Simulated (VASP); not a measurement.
# YbAlCu (P-62m) in VASP: further runs

YbAlCu is run at these levels: PBEsol; tasks: single point.

Everything below comes from runs of VASP 6.6.1. Logs are shortened: lines on timing, memory, paths and dates and some standing lists are left out, and cuts for length are marked.

## (1) The cell of the first run

It takes space group P-62m (No. 189, hexagonal). The conventional cell has a = 7.091 Å, b = 7.091 Å, c = 3.982 Å, α = 90.00°, β = 90.00°, γ = 120.00°. Within 3.8 Å of Yb (site symmetry m2m) lie 5 Cu at 2.92 to 2.95 Å and 6 Al at 3.17 to 3.25 Å and 4 Yb at 3.69 Å. Al (site symmetry m2m) has 4 Cu at 2.60 to 2.78 Å and 2 Al at 2.89 Å and 6 Yb at 3.17 to 3.25 Å within 3.4 Å. Within 3.7 Å of Cu (site symmetry -6) lie 3 Al at 2.78 Å and 6 Yb at 2.92 Å. Cu (site symmetry -62m) has 6 Al at 2.60 Å and 3 Yb at 2.95 Å within 3.4 Å.

## (2) Single point, PBEsol

The input, INCAR:

```
SYSTEM = YbAlCu
ALGO = Normal
EDIFF = 1E-6
ENCUT = 520
GGA = PS
ISIF = 2
ISMEAR = -1
LASPH = .TRUE.
LCHARG = .FALSE.
LREAL = .FALSE.
LWAVE = .FALSE.
NBANDS = 67
NELM = 100
PREC = Accurate
SIGMA = 0.15
```

The input, KPOINTS:

```
k-points
0
G
  5 5 7
  0 0 0
```

The input, POSCAR:

```
YbAlCu
1.0
    7.0908720000      0.0000000000      0.0000000000
   -3.5454360000      6.1408750000      0.0000000000
    0.0000000000      0.0000000000      3.9819840000
Yb Al Cu
3 3 3
Direct
    0.4164100000      0.0000000000      0.5000000000
    0.0000000000      0.4164100000      0.5000000000
    0.5835900000      0.5835900000      0.5000000000
    0.7649070000      0.0000000000      0.0000000000
    0.0000000000      0.7649070000      0.0000000000
    0.2350930000      0.2350930000      0.0000000000
    0.3333333333      0.6666666667      0.0000000000
    0.6666666667      0.3333333333      0.0000000000
    0.0000000000      0.0000000000      0.5000000000
```

Potentials or basis: VASP PAW PBE potentials, release 64 (Yb, Al, Cu).

Started as:

```bash
$ cat potpaw_PBE.64/Yb/POTCAR potpaw_PBE.64/Al/POTCAR potpaw_PBE.64/Cu/POTCAR > POTCAR
$ mpirun -np 1 vasp_std > vasp.out
```

OUTCAR:

```text
SYSTEM = YbAlCu
   EDIFF = 1E-6
   ENCUT = 520
   GGA = PS
   ISIF = 2
   ISMEAR = -1
   LASPH = .TRUE.
   LREAL = .FALSE.
   NELM = 100
   PREC = Accurate

 ion  position               nearest neighbor table
   1  0.416  0.000  0.500-   7 2.92   7 2.92   8 2.92   8 2.92   9 2.95   4 3.17   4 3.17   5 3.25
                             6 3.25   5 3.25   6 3.25   3 3.69   2 3.69   2 3.69   3 3.69
   2  0.000  0.416  0.500-   7 2.92   7 2.92   8 2.92   8 2.92   9 2.95   5 3.17   5 3.17   4 3.25
                             4 3.25   6 3.25   6 3.25   1 3.69   1 3.69   3 3.69   3 3.69
   3  0.584  0.584  0.500-   8 2.92   8 2.92   7 2.92   7 2.92   9 2.95   6 3.17   6 3.17   4 3.25
                             4 3.25   5 3.25   5 3.25   1 3.69   1 3.69   2 3.69   2 3.69
   4  0.765  0.000  0.000-   9 2.60   9 2.60   8 2.78   7 2.78   5 2.89   6 2.89   1 3.17   1 3.17
                             3 3.25   2 3.25   3 3.25   2 3.25
   5  0.000  0.765  0.000-   9 2.60   9 2.60   8 2.78   7 2.78   6 2.89   4 2.89   2 3.17   2 3.17
                             1 3.25   1 3.25   3 3.25   3 3.25
   6  0.235  0.235  0.000-   9 2.60   9 2.60   7 2.78   8 2.78   5 2.89   4 2.89   3 3.17   3 3.17
                             1 3.25   1 3.25   2 3.25   2 3.25
   7  0.333  0.667  0.000-   6 2.78   4 2.78   5 2.78   1 2.92   1 2.92   2 2.92   2 2.92   3 2.92
                             3 2.92
   8  0.667  0.333  0.000-   5 2.78   4 2.78   6 2.78   1 2.92   1 2.92   3 2.92   3 2.92   2 2.92
                             2 2.92
   9  0.000  0.000  0.500-   5 2.60   6 2.60   5 2.60   6 2.60   4 2.60   4 2.60   2 2.95   3 2.95
                             1 2.95

  LATTYP: Found a hexagonal cell.
 ALAT       =     7.0908720000
 C/A-ratio  =     0.5615647836

  Lattice vectors:

 A1 = (   7.0908720000,   0.0000000000,   0.0000000000)
 A2 = (  -3.5454360000,   6.1408750000,   0.0000000000)
 A3 = (   0.0000000000,   0.0000000000,   3.9819840000)

Analysis of symmetry for initial positions (statically):
=====================================================================
 Subroutine PRICEL returns:
 Original cell was already a primitive cell.

 Routine SETGRP: Setting up the symmetry group for a
 hexagonal supercell.

 Subroutine GETGRP returns: Found 12 space group operations
 (whereof 12 operations were pure point group operations)
 out of a pool of 24 trial point group operations.

The static configuration has the point symmetry D_3h.

Analysis of symmetry for dynamics (positions and initial velocities):
=====================================================================
 Subroutine PRICEL returns:
 Original cell was already a primitive cell.

 Routine SETGRP: Setting up the symmetry group for a
 hexagonal supercell.

[... 124 lines left out ...]
   NELECT =     114.0000    total number of electrons
   NUPDOWN=      -1.0000    fix difference up-down
   EMIN   =  10.00;   EMAX   =-10.00  energy-range for DOS
   EFERMI =   0.00;   METHOD = LEGACY
   ISMEAR =    -1;   SIGMA  =   0.15  broadening in eV -4-tet -1-fermi 0-gaus
   EFERMI_NEDOS =   21; number of points for ismear=-14 and -15
   IALGO  =     38    algorithm
   IMIX   =      4    mixing-type and parameters
     AMIX     =   0.40;   BMIX     =  1.00
     AMIX_MAG =   1.60;   BMIX_MAG =  1.00
  volume/ion in A,a.u.               =      19.27       130.01
  Fermi-wavevector in a.u.,A,eV,Ry     =   1.423530  2.690082 27.571361  2.026438
  Thomas-Fermi vector in A             =   2.544118
   LORBIT       =      0    0 simple, 1 ext, 2 COOP (PROOUT), +10 PAW based schemes
   GGA     = PS    functional components
   LHFCALC =     F    Hartree Fock is set to
   AEXX    =    0.0000 exact exchange contribution
   IVDW    =     0    specifies the selected vdW correction
   LEPSILON=     F    determine dielectric tensor
   LRPA    =     F    only Hartree local field effects (RPA)
 non-spin polarized calculation
  energy-cutoff  :      520.00
  volume of cell :      173.39
 maximum number of plane-waves:      4713
 NGX is ok and might be reduce to    54
   NGX = 27   NGY = 27   NGZ = 15

 number of electron     114.0000047 magnetization

 Free energy of the ion-electron system (eV)
  ---------------------------------------------------
  ext. energy  EPLUGINS =         0.00000000
  ---------------------------------------------------
  free energy    TOTEN  =       -40.54491474 eV

  energy without entropy =      -39.64785491  energy(sigma->0) =      -40.09638483

 E-fermi :   4.5539     XC(G=0): -10.9617

 val. band max:        4.5448997618   @ k =   0.4000   0.2000   0.0000
 cond. band min:       4.5713986037   @ k =   0.4000  -0.0000   0.1429
 fundamental gap:      0.0264988419
 Fermi energy:         4.5539206261

 k-point     1 :       0.0000    0.0000    0.0000
  band No.  band energies     occupation
      1     -46.9759      2.00000
      2     -46.9670      2.00000
      3     -46.9670      2.00000
      4     -19.3820      2.00000
      5     -19.3057      2.00000
      6     -19.3057      2.00000
[... 1389 lines left out ...]
     66       7.7426      0.00000
     67       7.8126      0.00000

------------------------ aborting loop because EDIFF is reached ----------------------------------------

  FORCE on cell =-STRESS in cart. coord.  units (eV):
  Direction    XX          YY          ZZ          XY          YZ          ZX
  --------------------------------------------------------------------------------------
  -------------------------------------------------------------------------------------
  Total       -3.3218558     -3.3218555     -2.9534584     -0.0000000      0.0000000      0.0000000
  in kB      -30.6945978    -30.6945950    -27.2905336     -0.0000000      0.0000000      0.0000000
  external PRESSURE =     -29.5599088 kB  Pullay stress =       0.0000000 kB

 VOLUME and BASIS-vectors are now :
 -----------------------------------------------------------------------------
  energy-cutoff  :      520.00
  volume of cell :      173.39
      direct lattice vectors                 reciprocal lattice vectors
     7.090872000  0.000000000  0.000000000     0.141026379  0.081421622  0.000000000
    -3.545436000  6.140875000  0.000000000     0.000000000  0.162843243  0.000000000
     0.000000000  0.000000000  3.981984000     0.000000000  0.000000000  0.251131094

 POSITION                                       TOTAL-FORCE (eV/Angst)
 -----------------------------------------------------------------------------------
      2.95271      0.00000      1.99099        -0.020646     -0.000000     -0.000000
     -1.47636      2.55712      1.99099         0.010323     -0.017880     -0.000000
      2.06908      3.58375      1.99099         0.010323      0.017880      0.000000
      5.42386      0.00000      0.00000        -0.024864     -0.000000      0.000000
     -2.71193      4.69720      0.00000         0.012432     -0.021533     -0.000000
      0.83351      1.44368      0.00000         0.012432      0.021533      0.000000
     -0.00000      4.09392      0.00000        -0.000000     -0.000000     -0.000000
      3.54544      2.04696      0.00000        -0.000000     -0.000000     -0.000000
      0.00000      0.00000      1.99099        -0.000000     -0.000000     -0.000000
 -----------------------------------------------------------------------------------
    total drift:                                0.000000      0.000001     -0.000001

  FREE ENERGIE OF THE ION-ELECTRON SYSTEM (eV)
  ---------------------------------------------------
  free  energy   TOTEN  =       -40.5449147438 eV

  energy  without entropy=      -39.6478549132  energy(sigma->0) =      -40.09638483
```

stdout:

```text
POSCAR found type information on POSCAR YbAlCu
 POSCAR found :  3 types and       9 ions
 scaLAPACK will be used
 -----------------------------------------------------------------------------
|                                                                             |
|                                                                             |
|     You enforced a specific xc type in the INCAR file but a different       |
|     I HOPE YOU KNOW WHAT YOU ARE DOING!                                     |
|                                                                             |
 -----------------------------------------------------------------------------

 LDA part: xc-table for (Slater+PW92), standard interpolation
 POSCAR, INCAR and KPOINTS ok, starting setup
 FFT: planning ... GRIDC
 FFT: planning ... GRID_SOFT
 FFT: planning ... GRID
 WAVECAR not read
 entering main loop
```

Wall time 30 min (1 thread of Intel Xeon Platinum 8488C (Sapphire Rapids), shared host); peak memory 0.4 GiB.

Results:

```yaml
Free_energy: -40.5449 eV
Pressure: -3.0 GPa
Largest_force: 0.025 eV/Å
Band_gap_on_the_k_mesh: zero (bands 57 and 58 overlap by 1.43 eV)
```

Forces in eV/Å, atoms in the order of the input:
```
Yb  -0.021  0.000  0.000
Yb   0.010 -0.018  0.000
Yb   0.010  0.018  0.000
Al  -0.025  0.000  0.000
Al   0.012 -0.022  0.000
Al   0.012  0.022  0.000
Cu   0.000  0.000  0.000
Cu   0.000  0.000  0.000
Cu   0.000  0.000  0.000
```

Stress tensor (GPa, compression positive):
```
-3.07  0.00  0.00
 0.00 -3.07  0.00
 0.00  0.00 -2.73
```

Caveat: the PAW data sets were made with another functional, which shifts forces and pressure a little; spin-orbit coupling is left out, which moves the levels of the heavy elements. Spin polarisation is off, so any magnetic state and its effect on volume and gap are missing.

[end of part 1 of 2]

The gap in the log of VASP goes by the Fermi energy; the results here count the filled bands.